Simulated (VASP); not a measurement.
# SrAg2Sn2 (I4/mmm) in VASP: single point with PBEsol

Aim: the single point of SrAg2Sn2 with PBEsol.

Everything below comes from runs of VASP 6.6.1. Logs are shortened: lines on timing, memory, paths and dates and some standing lists are left out, and cuts for length are marked.

### Step 1. The cell of the first run

The structure is tetragonal, space group I4/mmm (No. 139). The conventional cell has a = 4.707 Å, b = 4.707 Å, c = 11.550 Å, α = 90.00°, β = 90.00°, γ = 90.00°. Sr (site symmetry 4/mmm) has 10 Sn at 3.62 to 4.35 Å and 8 Ag at 3.73 Å and 4 Sr at 4.71 Å within 4.8 Å. Within 3.8 Å of Ag (site symmetry -4m2) lie 4 Sn at 2.77 Å and 4 Ag at 3.33 Å and 4 Sr at 3.73 Å. Sn (site symmetry 4mm) has 4 Ag at 2.77 Å and 1 Sn at 2.84 Å and 4 Sr at 3.62 Å within 3.7 Å.

### Step 2. Single point, PBEsol (25.59 Å³/atom)

Contents of INCAR:

```
PREC = Accurate
ENCUT = 520
EDIFF = 1E-6
ISMEAR = 0
SIGMA = 0.1
LREAL = F
LASPH = T
NELM = 100
ALGO = Fast
ISIF = 2
LWAVE = F
LCHARG = F
GGA = PS
NBANDS = 38
```

Contents of KPOINTS:

```
regular mesh
0
Gamma
  12 12 12
```

Contents of POSCAR:

```
SrAg2Sn2
1.0
   -2.3535779365      2.3535779365      5.7750412257
    2.3535779365     -2.3535779365      5.7750412257
    2.3535779365      2.3535779365     -5.7750412257
Sr Ag Sn
1 2 2
Direct
    0.0000000000      0.0000000000      0.0000000000
    0.7500000000      0.2500000000      0.5000000000
    0.2500000000      0.7500000000      0.5000000000
    0.3769841536      0.3769841536      0.0000000000
    0.6230158464      0.6230158464      0.0000000000
```

Potentials or basis: VASP PAW PBE potentials, release 64 (Sr_sv, Ag, Sn_d).

On the command line:

```sh
$ cat potpaw_PBE.64/Sr_sv/POTCAR potpaw_PBE.64/Ag/POTCAR potpaw_PBE.64/Sn_d/POTCAR > POTCAR
$ mpirun -np 1 vasp_std > vasp.out
```

OUTCAR:

```text
PREC = Accurate
   ENCUT = 520
   EDIFF = 1E-6
   ISMEAR = 0
   LREAL = F
   LASPH = T
   NELM = 100
   ISIF = 2
   GGA = PS

 ion  position               nearest neighbor table
   1  0.000  0.000  0.000-   5 3.62   5 3.62   5 3.62   4 3.62   5 3.62   4 3.62   4 3.62   4 3.62
                             2 3.73   3 3.73   2 3.73   3 3.73   2 3.73   2 3.73   3 3.73   3 3.73
   2  0.750  0.250  0.500-   4 2.77   5 2.77   4 2.77   5 2.77   3 3.33   3 3.33   3 3.33   3 3.33
                             1 3.73   1 3.73   1 3.73   1 3.73
   3  0.250  0.750  0.500-   4 2.77   5 2.77   4 2.77   5 2.77   2 3.33   2 3.33   2 3.33   2 3.33
                             1 3.73   1 3.73   1 3.73   1 3.73
   4  0.377  0.377  0.000-   2 2.77   3 2.77   3 2.77   2 2.77   5 2.84   1 3.62   1 3.62   1 3.62
                             1 3.62   1 4.35
   5  0.623  0.623  0.000-   3 2.77   2 2.77   2 2.77   3 2.77   4 2.84   1 3.62   1 3.62   1 3.62
                             1 3.62   1 4.35

  LATTYP: Found a body centered tetragonal cell.
 ALAT       =     4.7071558730
 C/A-ratio  =     2.4537284855

  Lattice vectors:

 A1 = (  -2.3535779365,   2.3535779365,   5.7750412257)
 A2 = (   2.3535779365,  -2.3535779365,   5.7750412257)
 A3 = (   2.3535779365,   2.3535779365,  -5.7750412257)

Analysis of symmetry for initial positions (statically):
=====================================================================
 Subroutine PRICEL returns:
 Original cell was already a primitive cell.

 Routine SETGRP: Setting up the symmetry group for a
 body centered tetragonal supercell.

 Subroutine GETGRP returns: Found 16 space group operations
 (whereof 16 operations were pure point group operations)
 out of a pool of 16 trial point group operations.

The static configuration has the point symmetry D_4h.

Analysis of symmetry for dynamics (positions and initial velocities):
=====================================================================
 Subroutine PRICEL returns:
 Original cell was already a primitive cell.

 Routine SETGRP: Setting up the symmetry group for a
 body centered tetragonal supercell.

 Subroutine GETGRP returns: Found 16 space group operations
 (whereof 16 operations were pure point group operations)
 out of a pool of 16 trial point group operations.

The dynamic configuration has the point symmetry D_4h.

 Subroutine INISYM returns: Found 16 space group operations
 (whereof 16 operations are pure point group operations),
[... 91 lines left out ...]
   NGXF,Y,Z  is equivalent  to a cutoff of  24.94, 24.94, 24.94 a.u.
 SYSTEM =  unknown system
   PREC   = accura    normal or accurate (medium, high low for compatibility)
   ISTART =      0    job   : 0-new  1-cont  2-samecut
   ICHARG =      2    charge: 1-file 2-atom 10-const
   ISPIN  =      1    spin polarized calculation?
   LNONCOLLINEAR =      F non collinear calculations
   LSORBIT =      F    spin-orbit coupling
   LASPH  =      T    aspherical Exc in radial PAW
   ENCUT  =  520.0 eV  38.22 Ry    6.18 a.u.  12.39 12.39 12.39*2*pi/ulx,y,z
   NELM   =    100;   NELMIN=  2; NELMDL= -5     # of ELM steps
   EDIFF  = 0.1E-05   stopping-criterion for ELM
   LREAL  =      F    real-space projection
[... 7 lines left out ...]
   TEBEG  =    0.0;   TEEND  =   0.0 temperature during run
   PSTRESS=    0.0 pullay stress
   NELECT =      60.0000    total number of electrons
   NUPDOWN=      -1.0000    fix difference up-down
   EMIN   =  10.00;   EMAX   =-10.00  energy-range for DOS
   EFERMI =   0.00;   METHOD = LEGACY
   ISMEAR =     0;   SIGMA  =   0.10  broadening in eV -4-tet -1-fermi 0-gaus
   EFERMI_NEDOS =   21; number of points for ismear=-14 and -15
   IALGO  =     68    algorithm
   IMIX   =      4    mixing-type and parameters
     AMIX     =   0.40;   BMIX     =  1.00
     AMIX_MAG =   1.60;   BMIX_MAG =  1.00
  volume/ion in A,a.u.               =      25.59       172.70
  Fermi-wavevector in a.u.,A,eV,Ry     =   1.271846  2.403440 22.008676  1.617592
  Thomas-Fermi vector in A             =   2.404757
   LORBIT       =      0    0 simple, 1 ext, 2 COOP (PROOUT), +10 PAW based schemes
   GGA     = PS    functional components
   LHFCALC =     F    Hartree Fock is set to
   AEXX    =    0.0000 exact exchange contribution
   IVDW    =     0    specifies the selected vdW correction
   LEPSILON=     F    determine dielectric tensor
   LRPA    =     F    only Hartree local field effects (RPA)
 non-spin polarized calculation
 RMM-DIIS sequential band-by-band and
 Gauss-broadening in eV      SIGMA  =   0.10
  energy-cutoff  :      520.00
  volume of cell :      127.96
 maximum number of plane-waves:      3484
 NGX is ok and might be reduce to    50
   NGX = 25   NGY = 25   NGZ = 25

 number of electron      60.0000001 magnetization

 Free energy of the ion-electron system (eV)
  ---------------------------------------------------
  ext. energy  EPLUGINS =         0.00000000
  ---------------------------------------------------
  free energy    TOTEN  =       -18.88474845 eV

  energy without entropy =      -18.87726821  energy(sigma->0) =      -18.88100833

 E-fermi :   6.1400     XC(G=0): -10.3378

 val. band max:        6.1288369679   @ k =   0.4167   0.1667   0.0000
 cond. band min:       6.1506191331   @ k =  -0.3333   0.4167   0.2500
 fundamental gap:      0.0217821652
 Fermi energy:         6.1400462292

 k-point     1 :       0.0000    0.0000    0.0000
  band No.  band energies     occupation
      1     -29.4539      2.00000
      2     -15.0875      2.00000
      3     -14.9742      2.00000
      4     -14.9742      2.00000
      5     -14.8947      2.00000
      6     -14.8840      2.00000
[... 973 lines left out ...]
     37      10.7530      0.00000
     38      11.3306      0.00000

 [... further k-points ...]
[... 5 lines left out ...]
  --------------------------------------------------------------------------------------
  -------------------------------------------------------------------------------------
  Total       -1.2881028     -1.2881028     -1.3470257      0.0000000     -0.0000000     -0.0000000
  in kB      -16.1283097    -16.1283097    -16.8660823      0.0000000     -0.0000000     -0.0000000
  external PRESSURE =     -16.3742339 kB  Pullay stress =       0.0000000 kB

 VOLUME and BASIS-vectors are now :
 -----------------------------------------------------------------------------
  energy-cutoff  :      520.00
  volume of cell :      127.96
      direct lattice vectors                 reciprocal lattice vectors
    -2.353577936  2.353577936  5.775041226     0.000000000  0.212442508  0.086579469
     2.353577936 -2.353577936  5.775041226     0.212442508  0.000000000  0.086579469
     2.353577936  2.353577936 -5.775041226     0.212442508  0.212442508  0.000000000

 POSITION                                       TOTAL-FORCE (eV/Angst)
 -----------------------------------------------------------------------------------
      0.00000      0.00000      0.00000         0.000000      0.000000      0.000000
      0.00000      2.35358      2.88752         0.000000      0.000000      0.000000
      2.35358      0.00000      2.88752         0.000000      0.000000      0.000000
      0.00000      0.00000      4.35420         0.000000      0.000000      0.007016
      0.00000      0.00000      7.19588        -0.000000     -0.000000     -0.007016
 -----------------------------------------------------------------------------------
    total drift:                               -0.000000     -0.000000     -0.000000

  FREE ENERGIE OF THE ION-ELECTRON SYSTEM (eV)
  ---------------------------------------------------
  free  energy   TOTEN  =       -18.8847484549 eV

  energy  without entropy=      -18.8772682117  energy(sigma->0) =      -18.88100833
```

stdout:

```text
POSCAR found type information on POSCAR SrAgSn
 POSCAR found :  3 types and       5 ions
 scaLAPACK will be used
 -----------------------------------------------------------------------------
|                                                                             |
|                                                                             |
|     You enforced a specific xc type in the INCAR file but a different       |
[... 54 lines left out ...]
WARNING in EDDRMM: call to ZHEGV failed, returncode =   6  3     22
WARNING in EDDRMM: call to ZHEGV failed, returncode =   6  3     29
WARNING in EDDRMM: call to ZHEGV failed, returncode =   8  4     27
WARNING in EDDRMM: call to ZHEGV failed, returncode =   6  3     24
WARNING in EDDRMM: call to ZHEGV failed, returncode =   6  3     24
WARNING in EDDRMM: call to ZHEGV failed, returncode =   6  3     27
WARNING in EDDRMM: call to ZHEGV failed, returncode =   6  3     34
```

Run time: 59 min. Hardware: 1 thread of Intel Xeon Platinum 8259CL at 2.50GHz (Skylake/Cascade Lake), shared host; peak memory 0.91 GiB.

What came out:

* Free energy: -18.8847 eV
* Pressure: -1.6 GPa
* Largest force: 0.007 eV/Å
* Band gap on the k mesh: zero (bands 30 and 31 overlap by 2.42 eV)

Forces in eV/Å, atoms in the order of the input:
```
Sr   0.000  0.000  0.000
Ag   0.000  0.000  0.000
Ag   0.000  0.000  0.000
Sn   0.000  0.000  0.007
Sn   0.000  0.000 -0.007
```

Caveat: the PAW data sets were made with another functional, which shifts forces and pressure a little; spin-orbit coupling is left out, which moves the levels of the heavy elements.

The gap in the log of VASP goes by the Fermi energy; the results here count the filled bands.